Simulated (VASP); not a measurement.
# BaGa2H2 (P-3m1) in VASP: notebook, part 2 of 2

VASP 6.6.1.

## Step 3: Single point, PBEsol

Contents of INCAR:

```
ALGO = Normal ; EDIFF = 1E-6
ENCUT = 520 ; GGA = PS
ISIF = 2 ; ISMEAR = 0
LASPH = True ; LCHARG = False
LREAL = False ; LWAVE = False
NBANDS = 27 ; NELM = 100
PREC = Accurate ; SIGMA = 0.15
```

Contents of KPOINTS:

```
k-points
0
Gamma
  12 12 12
```

Contents of POSCAR:

```
BaGa2H2
1.0
    4.1493754683      0.0000000000      0.0000000000
   -2.0746877341      3.5934645654      0.0000000000
    0.0000000000      0.0000000000      5.8355062589
Ba Ga H
1 2 2
Direct
    0.0000000000      0.0000000000      0.0000000000
    0.3333333333      0.6666666667      0.4680000000
    0.6666666667      0.3333333333      0.5320000000
    0.3333333333      0.6666666667      0.1232000000
    0.6666666667      0.3333333333      0.8768000000
```

Potentials or basis: VASP PAW PBE potentials, release 64 (Ba_sv, Ga_d, H).

Run with:

```bash
cat potpaw_PBE.64/Ba_sv/POTCAR potpaw_PBE.64/Ga_d/POTCAR potpaw_PBE.64/H/POTCAR > POTCAR
mpirun -np 1 vasp_std > vasp.out
```

OUTCAR:

```text
EDIFF = 1E-6
   ENCUT = 520
   GGA = PS
   ISIF = 2
   ISMEAR = 0
   LASPH = True
   LREAL = False
   NELM = 100
   PREC = Accurate

 ion  position               nearest neighbor table
   1  0.000  0.000  0.000-   4 2.50   5 2.50   4 2.50   5 2.50   5 2.50   4 2.50   2 3.63   3 3.63
                             2 3.63   3 3.63   2 3.63   3 3.63
   2  0.333  0.667  0.468-   3 2.42   3 2.42   3 2.42   1 3.63   1 3.63   1 3.63
   3  0.667  0.333  0.532-   2 2.42   2 2.42   2 2.42   1 3.63   1 3.63   1 3.63
   4  0.333  0.667  0.123-   1 2.50   1 2.50   1 2.50
   5  0.667  0.333  0.877-   1 2.50   1 2.50   1 2.50

  LATTYP: Found a hexagonal cell.
 ALAT       =     4.1493754683
 C/A-ratio  =     1.4063577286

  Lattice vectors:

 A1 = (   4.1493754683,   0.0000000000,   0.0000000000)
 A2 = (  -2.0746877341,   3.5934645654,   0.0000000000)
 A3 = (   0.0000000000,   0.0000000000,   5.8355062589)

Analysis of symmetry for initial positions (statically):
=====================================================================
 Subroutine PRICEL returns:
 Original cell was already a primitive cell.

 Routine SETGRP: Setting up the symmetry group for a
 hexagonal supercell.

 Subroutine GETGRP returns: Found 12 space group operations
 (whereof 12 operations were pure point group operations)
 out of a pool of 24 trial point group operations.

The static configuration has the point symmetry D_3d.

Analysis of symmetry for dynamics (positions and initial velocities):
=====================================================================
 Subroutine PRICEL returns:
 Original cell was already a primitive cell.

 Routine SETGRP: Setting up the symmetry group for a
 hexagonal supercell.

 Subroutine GETGRP returns: Found 12 space group operations
 (whereof 12 operations were pure point group operations)
 out of a pool of 24 trial point group operations.

[... 126 lines left out ...]
     AMIX_MAG =   1.60;   BMIX_MAG =  1.00
  volume/ion in A,a.u.               =      17.40       117.44
  Fermi-wavevector in a.u.,A,eV,Ry     =   1.242065  2.347163 20.990070  1.542727
  Thomas-Fermi vector in A             =   2.376436
   LORBIT       =      0    0 simple, 1 ext, 2 COOP (PROOUT), +10 PAW based schemes
   GGA     = PS    functional components
   LHFCALC =     F    Hartree Fock is set to
   AEXX    =    0.0000 exact exchange contribution
   IVDW    =     0    specifies the selected vdW correction
   LEPSILON=     F    determine dielectric tensor
   LRPA    =     F    only Hartree local field effects (RPA)
 non-spin polarized calculation
 Gauss-broadening in eV      SIGMA  =   0.15
  energy-cutoff  :      520.00
  volume of cell :       87.01
 maximum number of plane-waves:      2368
 NGX is ok and might be reduce to    32
   NGX = 15   NGY = 15   NGZ = 21

 number of electron      37.9999991 magnetization

 Free energy of the ion-electron system (eV)
  ---------------------------------------------------
  ext. energy  EPLUGINS =         0.00000000
  ---------------------------------------------------
  free energy    TOTEN  =       -16.73972268 eV

  energy without entropy =      -16.72488938  energy(sigma->0) =      -16.73230603

 E-fermi :   3.5316     XC(G=0):  -9.8697

 val. band max:        3.5018573069   @ k =   0.2500   0.0000   0.0833
 cond. band min:       3.5498433228   @ k =   0.2500   0.1667   0.0000
 fundamental gap:      0.0479860159
 Fermi energy:         3.5315985770

 k-point     1 :       0.0000    0.0000    0.0000
  band No.  band energies     occupation
      1     -24.1843      2.00000
      2     -11.3381      2.00000
      3     -11.2750      2.00000
      4     -11.2750      2.00000
      5     -11.2568      2.00000
      6     -11.2568      2.00000
[... 709 lines left out ...]
     26       8.5946      0.00000
     27       9.2407      0.00000

 [... further k-points ...]

------------------------ aborting loop because EDIFF is reached ----------------------------------------

  FORCE on cell =-STRESS in cart. coord.  units (eV):
  Direction    XX          YY          ZZ          XY          YZ          ZX
  --------------------------------------------------------------------------------------
  -------------------------------------------------------------------------------------
  Total        4.9758371      4.9758371     -5.5013860      0.0000000      0.0000000     -0.0000000
  in kB       91.6224902     91.6224902   -101.2996769      0.0000000      0.0000000     -0.0000000
  external PRESSURE =      27.3151011 kB  Pullay stress =       0.0000000 kB

 VOLUME and BASIS-vectors are now :
 -----------------------------------------------------------------------------
  energy-cutoff  :      520.00
  volume of cell :       87.01
      direct lattice vectors                 reciprocal lattice vectors
     4.149375468  0.000000000  0.000000000     0.241000123  0.139141486  0.000000000
    -2.074687734  3.593464565  0.000000000     0.000000000  0.278282972  0.000000000
     0.000000000  0.000000000  5.835506259     0.000000000  0.000000000  0.171364738

 POSITION                                       TOTAL-FORCE (eV/Angst)
 -----------------------------------------------------------------------------------
      0.00000      0.00000      0.00000         0.000000      0.000000      0.000000
     -0.00000      2.39564      2.73102        -0.000000     -0.000000     -0.541463
      2.07469      1.19782      3.10449        -0.000000      0.000000      0.541463
     -0.00000      2.39564      0.71893         0.000000      0.000000      1.036438
      2.07469      1.19782      5.11657         0.000000      0.000000     -1.036438
 -----------------------------------------------------------------------------------
    total drift:                               -0.000000      0.000000      0.000000

  FREE ENERGIE OF THE ION-ELECTRON SYSTEM (eV)
  ---------------------------------------------------
  free  energy   TOTEN  =       -16.7397226842 eV

  energy  without entropy=      -16.7248893772  energy(sigma->0) =      -16.73230603
```

OSZICAR:

```text
N       E                     dE             d eps       ncg     rms          rms(c)
DAV:   1     0.291856057711E+03    0.29186E+03   -0.18245E+04 10550   0.205E+03
DAV:   2     0.167586470950E+02   -0.27510E+03   -0.26447E+03 11378   0.457E+02
DAV:   3    -0.163596392871E+02   -0.33118E+02   -0.32676E+02 13011   0.132E+02
DAV:   4    -0.175076221344E+02   -0.11480E+01   -0.11440E+01 14527   0.242E+01
DAV:   5    -0.175383161484E+02   -0.30694E-01   -0.30669E-01 14250   0.328E+00    0.663E+00
DAV:   6    -0.168656741237E+02    0.67264E+00   -0.10117E+00 15968   0.133E+01    0.324E+00
DAV:   7    -0.167398434695E+02    0.12583E+00   -0.50016E-01 13619   0.341E+00    0.115E+00
DAV:   8    -0.167392796468E+02    0.56382E-03   -0.59156E-02 14041   0.141E+00    0.383E-01
DAV:   9    -0.167396140420E+02   -0.33440E-03   -0.39321E-03 13921   0.484E-01    0.934E-02
DAV:  10    -0.167397238088E+02   -0.10977E-03   -0.57897E-04 12972   0.151E-01    0.187E-02
DAV:  11    -0.167397225121E+02    0.12967E-05   -0.66022E-05 13126   0.500E-02    0.121E-02
DAV:  12    -0.167397226842E+02   -0.17204E-06   -0.88849E-06 11309   0.167E-02
   1 F= -.16739723E+02 E0= -.16732306E+02  d E =-.148333E-01
```

Run time: 9.3 min. Hardware: 1 thread of Intel Xeon 8259CL, shared host; peak memory 0.54 GiB.

What came out:

```
Free energy            : -16.7397 eV
Pressure               : 2.7 GPa
Largest force          : 1.036 eV/Å
Band gap on the k mesh : zero (bands 19 and 20 overlap by 1.72 eV)
```

Forces in eV/Å, atoms in the order of the input:
```
Ba   0.000  0.000  0.000
Ga   0.000  0.000 -0.541
Ga   0.000  0.000  0.541
H    0.000  0.000  1.036
H    0.000  0.000 -1.036
```

Caveat: the stress differs along the axes, from -10 to 9 GPa; the PAW data sets were made with another functional, which shifts forces and pressure a little; spin-orbit coupling is left out, which moves the levels of the heavy elements.

The gap in the log of VASP goes by the Fermi energy; the results here count the filled bands.